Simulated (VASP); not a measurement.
# CdIn (P-6m2) in VASP: a series of runs, part 2 of 2

VASP 6.6.1.

## Step 3: Single point, r2SCAN (uniaxial strain along c: -3.0 %, then relaxed in part)

Contents of POSCAR:

```
CdIn
1.0
    3.1651908264      0.0000000000      0.0000000000
   -1.5825954132      2.7411356635      0.0000000000
    0.0000000000      0.0000000000      5.6247217057
Cd In
1 1
Direct
    0.0000000183     -0.0000000183      0.5000000000
    0.6666666484      0.3333333516      0.0000000000
```

Contents of INCAR.step1:

```
SYSTEM = CdIn
ALGO     = Normal         ! electronic algorithm
EDIFF    = 1E-4           ! SCF threshold, eV
ENCUT    = 520            ! plane-wave cutoff, eV
GGA      = PE             ! functional
ISMEAR   = 0              ! smearing method
LASPH    = .TRUE.         ! aspherical terms in the spheres
LCHARG   = .FALSE.        ! write CHGCAR
LREAL    = .FALSE.        ! projectors in reciprocal space
LWAVE    = .TRUE.         ! write WAVECAR
NBANDS   = 20             ! bands
NELM     = 60             ! most SCF steps
PREC     = Accurate       ! precision mode
SIGMA    = 0.1            ! smearing width, eV
```

Contents of INCAR.step2:

```
SYSTEM = CdIn
ALGO     = Normal         ! electronic algorithm
EDIFF    = 1E-7           ! SCF threshold, eV
ENCUT    = 520            ! plane-wave cutoff, eV
ISIF     = 2              ! what is computed and relaxed
ISMEAR   = 0              ! smearing method
ISTART   = 1            
LASPH    = .TRUE.         ! aspherical terms in the spheres
LCHARG   = .FALSE.        ! write CHGCAR
LMIXTAU  = .TRUE.       
LREAL    = .FALSE.        ! projectors in reciprocal space
LWAVE    = .FALSE.        ! write WAVECAR
METAGGA  = R2SCAN         ! meta-GGA
NBANDS   = 20             ! bands
NELM     = 60             ! most SCF steps
PREC     = Accurate       ! precision mode
SIGMA    = 0.1            ! smearing width, eV
```

Contents of KPOINTS:

```
k-points
0
G
  15 15 8
  0 0 0
```

Potentials or basis: VASP PAW PBE potentials, release 64 (Cd, In_d).

Started as:

```sh
$ cat potpaw_PBE.64/Cd/POTCAR potpaw_PBE.64/In_d/POTCAR > POTCAR
$ cp INCAR.step1 INCAR
$ mpirun -np 1 vasp_std > vasp.out
$ cp INCAR.step2 INCAR
$ mpirun -np 1 vasp_std > vasp.out
```

OUTCAR:

```text
SYSTEM = CdIn
   EDIFF = 1E-7
   ENCUT = 520
   ISIF = 2
   ISMEAR = 0
   ISTART = 1
   LASPH = .TRUE.
   LREAL = .FALSE.
   METAGGA = R2SCAN
   NELM = 60
   PREC = Accurate

 ion  position               nearest neighbor table
   1  0.000  1.000  0.500-   2 3.35   2 3.35   2 3.35   2 3.35   2 3.35   2 3.35
   2  0.667  0.333  0.000-   1 3.35   1 3.35   1 3.35   1 3.35   1 3.35   1 3.35

  LATTYP: Found a hexagonal cell.
 ALAT       =     3.1651908264
 C/A-ratio  =     1.7770561126

  Lattice vectors:

 A1 = (   3.1651908264,   0.0000000000,   0.0000000000)
 A2 = (  -1.5825954132,   2.7411356635,   0.0000000000)
 A3 = (   0.0000000000,   0.0000000000,   5.6247217057)

Analysis of symmetry for initial positions (statically):
=====================================================================
 Subroutine PRICEL returns:
 Original cell was already a primitive cell.

 Routine SETGRP: Setting up the symmetry group for a
 hexagonal supercell.

 Subroutine GETGRP returns: Found 12 space group operations
 (whereof 12 operations were pure point group operations)
 out of a pool of 24 trial point group operations.

The static configuration has the point symmetry D_3h.

Analysis of symmetry for dynamics (positions and initial velocities):
[... 157 lines left out ...]

  energy without entropy =      -42.55499695  energy(sigma->0) =      -42.55749500

 E-fermi :   5.2840     XC(G=0): -11.2771

 val. band max:        5.2811656074   @ k =   0.3333   0.0667   0.1250
 cond. band min:       5.2896089158   @ k =   0.4000   0.0667   0.0000
 fundamental gap:      0.0084433084
 Fermi energy:         5.2839792639

 k-point     1 :       0.0000    0.0000    0.0000
  band No.  band energies     occupation
      1     -10.2037      2.00000
      2     -10.0729      2.00000
      3     -10.0729      2.00000
      4      -9.8021      2.00000
      5      -9.8021      2.00000
      6      -4.6464      2.00000
[... 541 lines left out ...]
     19      13.6778      0.00000
     20      20.5235      0.00000

 [... further k-points ...]

------------------------ aborting loop because EDIFF is reached ----------------------------------------

  FORCE on cell =-STRESS in cart. coord.  units (eV):
  Direction    XX          YY          ZZ          XY          YZ          ZX
  --------------------------------------------------------------------------------------
  -------------------------------------------------------------------------------------
  Total        0.0393676      0.0393676      0.1879014      0.0000000      0.0000000      0.0000000
  in kB        1.2924643      1.2924643      6.1689200      0.0000000      0.0000000      0.0000000
  external PRESSURE =       2.9179495 kB  Pullay stress =       0.0000000 kB

 VOLUME and BASIS-vectors are now :
 -----------------------------------------------------------------------------
  energy-cutoff  :      520.00
  volume of cell :       48.80
      direct lattice vectors                 reciprocal lattice vectors
     3.165190826  0.000000000  0.000000000     0.315936718  0.182406149  0.000000000
    -1.582595413  2.741135664  0.000000000     0.000000000  0.364812298  0.000000000
     0.000000000  0.000000000  5.624721706     0.000000000  0.000000000  0.177786574

 POSITION                                       TOTAL-FORCE (eV/Angst)
 -----------------------------------------------------------------------------------
     -1.58260      2.74114      2.81236         0.000000      0.000000      0.000000
      1.58260      0.91371      0.00000         0.000000      0.000000      0.000000
 -----------------------------------------------------------------------------------
    total drift:                                0.000003     -0.000002      0.000000

  FREE ENERGIE OF THE ION-ELECTRON SYSTEM (eV)
  ---------------------------------------------------
  free  energy   TOTEN  =       -42.5599930525 eV

  energy  without entropy=      -42.5549969480  energy(sigma->0) =      -42.55749500
```

OSZICAR.step1:

```text
N       E                     dE             d eps       ncg     rms          rms(c)
DAV:   1     0.205033096402E+03    0.20503E+03   -0.12435E+04  5444   0.154E+03
DAV:   2     0.775972681567E+01   -0.19727E+03   -0.19042E+03  5432   0.380E+02
DAV:   3    -0.316282168519E+01   -0.10923E+02   -0.10852E+02  6344   0.976E+01
DAV:   4    -0.337770406079E+01   -0.21488E+00   -0.21477E+00  6316   0.129E+01
DAV:   5    -0.338584182591E+01   -0.81378E-02   -0.81372E-02  7216   0.247E+00    0.360E+00
DAV:   6    -0.322070856021E+01    0.16513E+00   -0.45302E-01  5960   0.631E+00    0.279E+00
DAV:   7    -0.321163922431E+01    0.90693E-02   -0.37869E-02  6348   0.180E+00    0.142E+00
DAV:   8    -0.321085358055E+01    0.78564E-03   -0.52079E-03  6820   0.919E-01    0.160E-01
DAV:   9    -0.321086770425E+01   -0.14124E-04   -0.33379E-04  6056   0.192E-01
   1 F= -.32108677E+01 E0= -.32080790E+01  d E =-.557734E-02
```

Wall time 2.8 min (1 thread of Intel Xeon 6975P-C (Granite Rapids), shared host); peak memory 0.27 GiB.

What came out:

| Item | Value |
| --- | --- |
| Free energy | -42.5600 eV |
| Pressure | 0.3 GPa |
| Band gap on the k mesh | zero (an odd number of electrons rules out a gap without spin polarisation) |

Stress tensor (GPa, compression positive):
```
0.13 0.00 0.00
0.00 0.13 0.00
0.00 0.00 0.62
```

Levels at points of the mesh, in eV from the Fermi level:
```csv
k point,band 11,band 12,band 13,band 14,band 15,band 16
"(0.00, 0.00, 0.00)",-9.00,-3.92,-3.40,10.66,11.43,11.43
"(0.00, 0.00, 0.50)",-8.99,-7.33,3.12,3.37,11.80,11.80
```

Caveat: the cell differs from its parent crystal (uniaxial strain along c: -3.0 %, then relaxed in part); the PAW data sets were made with another functional, which shifts forces and pressure a little; spin-orbit coupling is left out, which moves the levels of the heavy elements.

## Step 4: Single point, r2SCAN (uniaxial strain along c: +1.5 %)

Contents of POSCAR:

```
CdIn
1.0
    3.1173163268      0.0000000000      0.0000000000
   -1.5586581634      2.6996751307      0.0000000000
    0.0000000000      0.0000000000      5.8856624034
Cd In
1 1
Direct
    0.0000000000      0.0000000000      0.5000000000
    0.6666666667      0.3333333333      0.0000000000
```

Contents of INCAR.step1:

```
ALGO = Normal ; EDIFF = 1E-4
ENCUT = 520 ; GGA = PE
ISMEAR = 0 ; LASPH = T
LCHARG = F ; LREAL = F
LWAVE = T ; NBANDS = 20
NELM = 80 ; PREC = Accurate
SIGMA = 0.1
```

Contents of INCAR.step2:

```
ALGO = Normal ; EDIFF = 1E-7
ENCUT = 520 ; ISIF = 2
ISMEAR = 0 ; ISTART = 1
LASPH = T ; LCHARG = F
LMIXTAU = T ; LREAL = F
LWAVE = F ; METAGGA = R2SCAN
NBANDS = 20 ; NELM = 80
PREC = Accurate ; SIGMA = 0.1
```

Contents of KPOINTS:

```
k-points
0
Gamma
  15 15 8
```

Started as:

```sh
$ cat potpaw_PBE.64/Cd/POTCAR potpaw_PBE.64/In_d/POTCAR > POTCAR
$ cp INCAR.step1 INCAR
$ mpirun -np 1 vasp_std > vasp.out
$ cp INCAR.step2 INCAR
$ mpirun -np 1 vasp_std > vasp.out
```

Run time: 2.8 min. Hardware: 1 thread of Intel Xeon 6975P-C (Granite Rapids), shared host; peak memory 0.27 GiB.

The run converged. Its results:

```yaml
Free_energy: -42.5628 eV
Pressure: 0.0 GPa
Band_gap_on_the_k_mesh: zero (an odd number of electrons rules out a gap without spin polarisation)
```

Stress tensor (GPa, compression positive):
```
 0.33  0.00  0.00
 0.00  0.33  0.00
 0.00  0.00 -0.78
```

Levels at points of the mesh, in eV from the Fermi level:
| k point | band 9 | band 10 | band 11 | band 12 | band 13 | band 14 | band 15 | band 16 | band 17 | band 18 |
| --- | --- | --- | --- | --- | --- | --- | --- | --- | --- | --- |
| (0.00, 0.00, 0.00) | -9.45 | -8.98 | -8.98 | -4.55 | -3.50 | 8.96 | 12.18 | 12.18 | 12.75 | 13.23 |
| (0.00, 0.00, 0.50) | -9.08 | -8.98 | -8.98 | -7.31 | 2.12 | 2.46 | 12.46 | 12.46 | 13.19 | 14.35 |

Caveat: the cell differs from its parent crystal (uniaxial strain along c: +1.5 %); the PAW data sets were made with another functional, which shifts forces and pressure a little; spin-orbit coupling is left out, which moves the levels of the heavy elements.

## Step 5: Overview

```csv
cell,gap on the mesh (eV),pressure (GPa)
"a = 3.153, b = 3.153, c = 5.625 Å, angles 90.0, 90.0, 120.0°, 2 atoms",none,0.7
"a = 3.165, b = 3.165, c = 5.625 Å, angles 90.0, 90.0, 120.0°, 2 atoms",none,0.3
"a = 3.117, b = 3.117, c = 5.886 Å, angles 90.0, 90.0, 120.0°, 2 atoms",none,0.0
```

Alike in all rows: task single point; level r2SCAN; potentials or basis VASP PAW PBE potentials, release 64 (Cd, In_d); no spin polarisation; k mesh 15 × 15 × 8; cutoff (eV) 520; smearing gaussian 0.1 eV.

Caveats: the PAW data sets were made with another functional, which shifts forces and pressure a little; spin-orbit coupling is left out, which moves the levels of the heavy elements.

Total energies depend on the potentials used, so only differences within one code and one set of settings carry meaning.

The gap in the log of VASP goes by the Fermi energy; the results here count the filled bands.